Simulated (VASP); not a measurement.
## CrBr2: magnetic orders

Is CrBr2 a ferromagnet or an antiferromagnet at this level? The start is a computed cell from the Materials Project.

Calculated with VASP 6.6.1; PBE, DFT+U (Cr d 3.5 eV), spin-polarised, from parallel moments; plane waves and PAW (Cr_pv, Br), in the first sound run; inputs show where later runs differ.

This is a report of a sequence of runs, with most program output left out.

## 1. The starting structure

The structure is monoclinic, space group C2/m (No. 12). The conventional cell has a = 7.489 Å, b = 3.662 Å, c = 6.507 Å, α = 90.00°, β = 96.41°, γ = 90.00°. Nearest to Cr lie 6 Br at 2.55 to 3.20 Å. Nearest to Br lie 3 Cr at 2.55 to 3.20 Å. Farther neighbours and most contacts between anions are not listed.

## 2. Magnetic order, 3 atoms, start order ferro

Each run starts from other signs of the moments at the same geometry and cutoff; gentle mixing helps it keep them. Any wave vector in a name is a fraction of the reciprocal vectors of the first cell as typed.

The input, INCAR:

```
SYSTEM = CrBr2
PREC = Accurate
ENCUT = 350
EDIFF = 1E-06
NELM = 150
ISMEAR = -1
SIGMA = 0.05
LREAL = .FALSE.
ALGO = Normal
GGA = PE
NBANDS = 19
ISPIN = 2
MAGMOM = 3 0 0
LDAU = .TRUE.
LDAUTYPE = 2
LDAUL = 2 -1
LDAUU = 3.5 0
LDAUJ = 0 0
LDAUPRINT = 1
LASPH = .TRUE.
LMAXMIX = 4
LORBIT = 11
LWAVE = .FALSE.
LCHARG = .TRUE.
KPAR = 4
AMIX = 0.2
BMIX = 1E-04
AMIX_MAG = 0.8
BMIX_MAG = 1E-04
```

The input, POSCAR:

```
CrBr2
1.0
    3.7446690000     -1.8310550000      0.0000000000
    3.7446690000      1.8310550000      0.0000000000
   -0.7268470000      0.0000000000      6.4659460000
Cr Br
1 2
Direct
    0.0000000000      0.0000000000      0.0000000000
    0.6457740000      0.6457740000      0.2332280000
    0.3542260000      0.3542260000      0.7667720000
```

The input, KPOINTS:

```
Automatic mesh
0
Gamma
10 10 6
0 0 0
```

The projector-augmented-wave data sets are Cr_pv and Br (PBE family, release 64).

Command:

```console
mpirun -np 4 vasp_std
```

It took 60 s on 4 MPI ranks of Intel Xeon 6975P-C (Granite Rapids), shared host; peak memory 1.5 GiB; 3.5 min of CPU time.

The cell holds one magnetic atom, so no antiferromagnetic order fits into it. The gap is read on the k-mesh alone, so it is an upper bound where the band edges lie off the mesh.

This step gave:

* electronic cycles: 16
* electrons: 26
* free energy (TOTEN): -13.46 eV
* Fermi energy: 2.158 eV
* moment of the cell, from the last line of the log: 4 μB
* metallic: no
* gap on the k-mesh: 2.012 eV
* least direct gap on the k-mesh: 2.151 eV

Spin moment in the PAW sphere by atom:

```tsv
atom	spin moment in the PAW sphere (μB)
Cr1	3.80
Br2	-0.04
Br3	-0.04
```

Force by atom:

```tsv
atom	x (eV/Å)	y (eV/Å)	z (eV/Å)	size
Cr1	0.000	0.000	0.000	0.000
Br2	0.160	0.000	0.190	0.248
Br3	-0.160	0.000	-0.190	0.248
```

Spin density in the ac plane of the conventional cell at fractional y = 0.000, with atoms of Cr and Br within 0.2 Å of it.

Values in e/Å³, 10 rows by 16 columns, each cell a mean:
```
2.4 0.7 0.1 0.0 0.0 0.0 0.0 0.0 0.0 0.0 0.0 0.0 0.0 0.1 0.5 2.0
0.2 0.1 0.0 0.0 0.0 0.0 0.0 0.0 0.0 0.0 0.0 0.0 0.0 0.0 0.1 0.2
0.0 0.0 0.0 0.0 0.0 0.0 0.0 0.0 0.0 0.0 0.0 0.0 0.0 0.0 0.0 0.0
0.0 0.0 0.0 0.0 0.0 0.0 0.0 0.0 0.0 0.0 0.0 0.0 0.0 0.0 0.0 0.0
0.0 0.0 0.0 0.0 0.0 0.0 0.0 0.0 0.0 0.0 0.0 0.0 0.0 0.0 0.0 0.0
0.0 0.0 0.0 0.0 0.0 0.0 0.0 0.0 0.0 0.0 0.0 0.0 0.0 0.0 0.0 0.0
0.0 0.0 0.0 0.0 0.0 0.0 0.0 0.0 0.0 0.0 0.0 0.0 0.0 0.0 0.0 0.0
0.0 0.0 0.0 0.0 0.0 0.0 0.0 0.0 0.0 0.0 0.0 0.0 0.0 0.0 0.0 0.0
0.4 0.2 0.1 0.0 0.0 0.0 0.0 0.0 0.0 0.0 0.0 0.0 0.0 0.0 0.1 0.3
3.3 1.1 0.2 0.0 0.0 0.0 0.0 0.0 0.0 0.0 0.0 0.0 0.0 0.1 0.5 2.5
```
Columns run along a (7.5 Å), rows up along c (6.5 Å), edges of the conventional cell, whose origin can differ from the input's. Atoms in or near the plane, at fractional coordinates: Cr at (0.00, 0.00), Br at (0.65, 0.23), Br at (0.35, 0.77).

Valence density in the ac plane of the conventional cell at fractional y = 0.000, with atoms of Cr and Br within 0.2 Å of it. It is the smooth field of the valence electrons, not physical close to the nuclei.

Ten steps, logarithmic in the rise over the least value, from '_' (0 e/Å³) to '@' (11 e/Å³), each cell a mean:
```
@@%%++--::------------::::::::::::::==##@@
##++--::----========----::::::::::::--++##
==--::::--==++++++++==--::::::::::::----==
::::::----++++::==++==--::::::::::::::::::
::::::--==++++::==++==--::::::::::::::::::
::::::::--==++++++==--::::::::::::::::::::
::::::::----======----::::::::::::::::::::
::::::::::--------::::::::::::::::::::::::
::::::::::::::::::::::::::::::::::::::::::
::::::::::::::::::::::::::::::::::::::::::
::::::::::::::::::::::----====----::::::::
::::::::::::::::::::----==++++==----::::::
::::::::::::::::::::--==++==++++==--::::::
::::::::::::::::::::--++++__--++==--::::::
------::::::::::::::--++++====++==--::::--
++==--::::::::::::::--==++++++==----::--==
%%##==--::::::::::::----======----::--++%%
@@%%++--::::::::::::----------::::::==##@@
```
Columns run along a (7.5 Å), rows up along c (6.5 Å), edges of the conventional cell, whose origin can differ from the input's. Atoms in or near the plane, at fractional coordinates: Cr at (0.00, 0.00), Br at (0.65, 0.23), Br at (0.35, 0.77).

The largest moment at the end is 3.80 μB, and the moments of the cell sum to 4.00 μB.

## 3. Magnetic order, 6 atoms, start order antiferro q=(1/2,1/2,0)

This step: PBE, DFT+U (Cr d 3.5 eV), spin-polarised, from moments of both signs; plane waves and PAW (Cr_pv, Br) (VASP 6.6.1).

System of this step: CrBr2. The structure is monoclinic, space group C2/m (No. 12). The conventional cell has a = 7.489 Å, b = 3.662 Å, c = 6.507 Å, α = 90.00°, β = 96.41°, γ = 90.00°. Cr has 6 Br at 2.55 to 3.20 Å nearest. Nearest to Br lie 3 Cr at 2.55 to 3.20 Å. Farther neighbours and most contacts between anions are not listed.

Edit INCAR of step 2 so:

```diff
@@ -10,5 +10,5 @@
 GGA = PE
-NBANDS = 19
+NBANDS = 35
 ISPIN = 2
-MAGMOM = 3 0 0
+MAGMOM = 3 -3 0 0 0 0
 LDAU = .TRUE.
```

The input, POSCAR:

```
CrBr2
1.0
    7.4893380000     -3.6621100000      0.0000000000
    7.4893380000      0.0000000000      0.0000000000
   -0.7268470000      0.0000000000      6.4659460000
Cr Br
2 4
Direct
    0.0000000000      0.0000000000      0.0000000000
    0.5000000000      0.0000000000      0.0000000000
    0.0000000000      0.6457740000      0.2332280000
    0.5000000000      0.6457740000      0.2332280000
    0.0000000000      0.3542260000      0.7667720000
    0.5000000000      0.3542260000      0.7667720000
```

The input, KPOINTS:

```
Automatic mesh
0
Gamma
5 10 6
0 0 0
```

Command:

```console
mpirun -np 4 vasp_std
```

Elapsed: 3.6 min, on 4 MPI ranks; peak memory 2.9 GiB; 14 min of CPU time.

The magnetic state follows from one typed start and may not be the lowest.

Numbers from this step:

* electronic cycles: 17
* electrons: 52
* free energy (TOTEN): -26.94 eV
* Fermi energy: 2.057 eV
* gap on the k-mesh: 2.451 eV
* least direct gap on the k-mesh: 2.478 eV

Spin moment in the PAW sphere by atom:

```tsv
atom	spin moment in the PAW sphere (μB)
Cr1	3.80
Cr2	-3.80
Br3	0.06
Br4	-0.06
Br5	0.06
Br6	-0.06
```

Force by atom:

```tsv
atom	x (eV/Å)	y (eV/Å)	z (eV/Å)	size
Cr1	0.000	0.000	0.000	0.000
Cr2	0.000	0.000	0.000	0.000
Br3	0.147	0.000	0.190	0.240
Br4	0.147	0.000	0.190	0.240
Br5	-0.147	0.000	-0.190	0.240
Br6	-0.147	0.000	-0.190	0.240
```

Spin density in the bc plane at fractional x = 0.000, with atoms of Cr and Br within 0.2 Å of it.

Ten even steps from '_' (0.0 e/Å³) to '@' (4.3 e/Å³), each cell a mean:
```
##==..________________________________::**
::..__________________________________..::
__________________________________________
__________________________________________
__________________________________________
__________________________________________
__________________________________________
__________________________________________
__________________________________________
__________________________________________
__________________________________________
__________________________________________
__________________________________________
__________________________________________
__________________________________________
..________________________________________
++--__________________________________..--
@@++..________________________________::##
```
Columns run along b (7.5 Å), rows up along c (6.5 Å). Atoms in or near the plane, at fractional coordinates: Cr at (0.00, 0.00), Br at (0.65, 0.23), Br at (0.35, 0.77).

Valence density in the bc plane at fractional x = 0.000, with atoms of Cr and Br within 0.2 Å of it. It is the smooth field of the valence electrons, not physical close to the nuclei.

Ten steps, logarithmic in the rise over the least value, from '_' (0 e/Å³) to '@' (12 e/Å³), each cell a mean:
```
@@%%++::::::--------::::::::::::::::--##@@
##++--::::--========--::::::::::::::--++**
----::::--==++++++++==::::::::::::::::----
::::::::--++++..--++==--::::::::::::::::::
::::::::--++++::==++==::::::::::::::::::::
::::::::--==++++++==--::::....::::::::::::
....::::::--======--::::::......::::::::..
......::::::----::::::::..................
........::::::::::::::::::::::::::........
..........::::::::::::::::::::::::::......
....::::::........::::::--------::::::....
::::::::::::....::::::--==++++==--::::::..
::::::::::::::..::::--==++====++==--::::::
::::::::::::::::::::--++==__::++==--::::::
--::::::::::::::::::--==++====++==--::::::
++==--::::::::::::::--==++++++==--::::--==
%%##==::::::::::::::::----==----::::--++%%
@@%%++--::::::::::::::::::::::::::::--##@@
```
Columns run along b (7.5 Å), rows up along c (6.5 Å). Atoms in or near the plane, at fractional coordinates: Cr at (0.00, 0.00), Br at (0.65, 0.23), Br at (0.35, 0.77).

The largest moment at the end is 3.80 μB, and the moments of the cell sum to 0.00 μB.

## 4. Magnetic order, 6 atoms, start order antiferro q=(0,1/2,0)

Edit INCAR of step 3 so:

```diff
@@ -23,3 +23,3 @@
 LWAVE = .FALSE.
-LCHARG = .TRUE.
+LCHARG = .FALSE.
 KPAR = 4
```

The input, POSCAR:

```
CrBr2
1.0
    3.7446690000     -1.8310550000      0.0000000000
    7.4893380000      3.6621100000      0.0000000000
   -0.7268470000      0.0000000000      6.4659460000
Cr Br
2 4
Direct
    0.0000000000      0.0000000000      0.0000000000
    0.0000000000      0.5000000000      0.0000000000
    0.6457740000      0.3228870000      0.2332280000
    0.6457740000      0.8228870000      0.2332280000
    0.3542260000      0.1771130000      0.7667720000
    0.3542260000      0.6771130000      0.7667720000
```

The input, KPOINTS:

```
Automatic mesh
0
Gamma
10 5 6
0 0 0
```

Command:

```console
mpirun -np 4 vasp_std
```

Elapsed: 2.8 min, on 4 MPI ranks; peak memory 3.2 GiB.

The largest moment at the end is 3.79 μB, and the moments of the cell sum to 0.00 μB.

## 5. Spin-orbit coupling

This step: PBE, DFT+U (Cr d 3.5 eV), spin-orbit coupling, spin-polarised from an antiferromagnetic start; plane waves and PAW (Cr_pv, Br) (VASP 6.6.1).

SAXIS turns the moments; symmetry is off, so that every direction uses the same k-points.

The input, INCAR:

```
SYSTEM = CrBr2
PREC = Accurate
ENCUT = 350
EDIFF = 1E-07
NELM = 150
ISMEAR = -1
SIGMA = 0.05
LREAL = .FALSE.
ALGO = Normal
GGA = PE
LNONCOLLINEAR = .TRUE.
MAGMOM = 0 0 3.797 0 0 -3.797 0 0 0.059 0 0 -0.059 0 0 0.059 0 0 -0.059
NBANDS = 64
GGA_COMPAT = .FALSE.
LASPH = .TRUE.
LSORBIT = .TRUE.
LORBMOM = .TRUE.
ISYM = -1
LDAU = .TRUE.
LDAUTYPE = 2
LDAUL = 2 -1
LDAUU = 3.5 0
LDAUJ = 0 0
LDAUPRINT = 1
LMAXMIX = 4
LORBIT = 11
LWAVE = .FALSE.
LCHARG = .FALSE.
KPAR = 4
AMIX = 0.2
BMIX = 1E-04
AMIX_MAG = 0.8
BMIX_MAG = 1E-04
SAXIS = -0.1117 0 0.9937
ISIF = 0
```

The input, POSCAR:

```
CrBr2
1.0
    7.4893380000     -3.6621100000      0.0000000000
    7.4893380000      0.0000000000      0.0000000000
   -0.7268470000      0.0000000000      6.4659460000
Cr Br
2 4
Direct
    0.0000000000      0.0000000000      0.0000000000
    0.5000000000      0.0000000000      0.0000000000
    0.0000000000      0.6457740000      0.2332280000
    0.5000000000      0.6457740000      0.2332280000
    0.0000000000      0.3542260000      0.7667720000
    0.5000000000      0.3542260000      0.7667720000
```

The input, KPOINTS:

```
Automatic mesh
0
Gamma
4 8 4
0 0 0
```

Command:

```console
mpirun -np 4 vasp_ncl
```

Wall time 28 min (4 MPI ranks); peak memory 6.2 GiB; 1.8 h of CPU time.

This step gave:

| Property | Result |
| --- | --- |
| electronic cycles | 38 |
| free energy (TOTEN) | -27.07 eV |
| Fermi energy | 2.106 eV |
| gap on the k-mesh | 2.460 eV |
| least direct gap on the k-mesh | 2.487 eV |

Orbital moment by atom:

```tsv
atom	x (μB)	y (μB)	z (μB)	size
Cr1	0.0080	0.0000	-0.0060	0.0100
Cr2	-0.0080	0.0000	0.0060	0.0100
Br3	0.0000	0.0000	0.0020	0.0020
Br4	0.0000	0.0000	-0.0020	0.0020
Br5	0.0000	0.0000	0.0020	0.0020
Br6	0.0000	0.0000	-0.0020	0.0020
```

On-site spin-orbit energy by atom:

```tsv
atom	on-site spin-orbit energy (eV)
Cr1	-0.0220
Cr2	-0.0220
Br3	-0.0520
Br4	-0.0520
Br5	-0.0520
Br6	-0.0520
```

Force by atom:

```tsv
atom	x (eV/Å)	y (eV/Å)	z (eV/Å)	size
Cr1	0.000	0.000	0.000	0.000
Cr2	0.000	0.000	0.000	0.000
Br3	0.148	0.000	0.193	0.243
Br4	0.148	0.000	0.193	0.243
Br5	-0.148	0.000	-0.193	0.243
Br6	-0.148	0.000	-0.193	0.243
```

Spin moments are printed in the frame of SAXIS, so no table in Cartesian axes is made from them.

Energy at zero smearing: -27.06804 eV.

## 6. Spin-orbit coupling

Edit INCAR of step 5 so:

```diff
@@ -33,3 +33,3 @@
 BMIX_MAG = 1E-04
-SAXIS = -0.1117 0 0.9937
+SAXIS = -0.9937 0 -0.1117
 ISIF = 0
```

POSCAR is that of step 5.

KPOINTS is that of step 5.

Command:

```console
mpirun -np 4 vasp_ncl
```

Elapsed: 16 min, on 4 MPI ranks; peak memory 6.1 GiB.

The run was stopped at its time limit, and its numbers are not used.

## 7. Summary

This step: collinear magnetic orders, PBE, DFT+U (Cr d 3.5 eV); plane waves and PAW (VASP 6.6.1).

Derived from the runs above.

This step gave:

| Item | Value |
| --- | --- |
| mean moment in the lowest run | 3.797 μB |

Orders, by row:

```tsv
order	signs	energy above the lowest (meV/magnetic atom)	total moment (μB)	mean moment on carriers (μB)	gap on the mesh (eV)	signs at the end, of the atoms given a moment
ferro	+	6.1	4	3.803	2.012	+
antiferro q=(1/2,1/2,0)	+-	0	0	3.797	2.451	+-
antiferro q=(0,1/2,0)	+-	2.88	0	3.786	2.304	+-
```

## 8. Outcome

```yaml
lowest_order: antiferro q=(1/2,1/2,0)
mean_moment_in_the_lowest_run: 3.80 μB
```

What this shows: The lowest run started as antiferro q=(1/2,1/2,0) and holds 3.80 μB on average over the atoms that were given a moment; the next state, from antiferro q=(0,1/2,0), lies 2.9 meV a magnetic atom higher. It ends with the signs +- and a net moment of 0.00 μB a cell: opposed moments that cancel. Only these collinear orders were tried, and their comparison leaves spin-orbit coupling out.

[Lines on the potential files, build, host, timing and source positions are cut from VASP's logs without a mark.]

[Logs are printed without paths, hosts, clocks, repeated set-up lines and the standing remarks that a program may print on its own settings, such as how far it seeks lower states.]

[Hosts, paths, dates, database ids (printed as entryN), source tags and the programs' standing remarks are cut or masked in the printed files.]

[Runs that stopped without an error message from VASP are left out.]

[In band tables of VASP the shares of atoms and orbitals are scaled to a sum of 1 inside the atoms' spheres.]
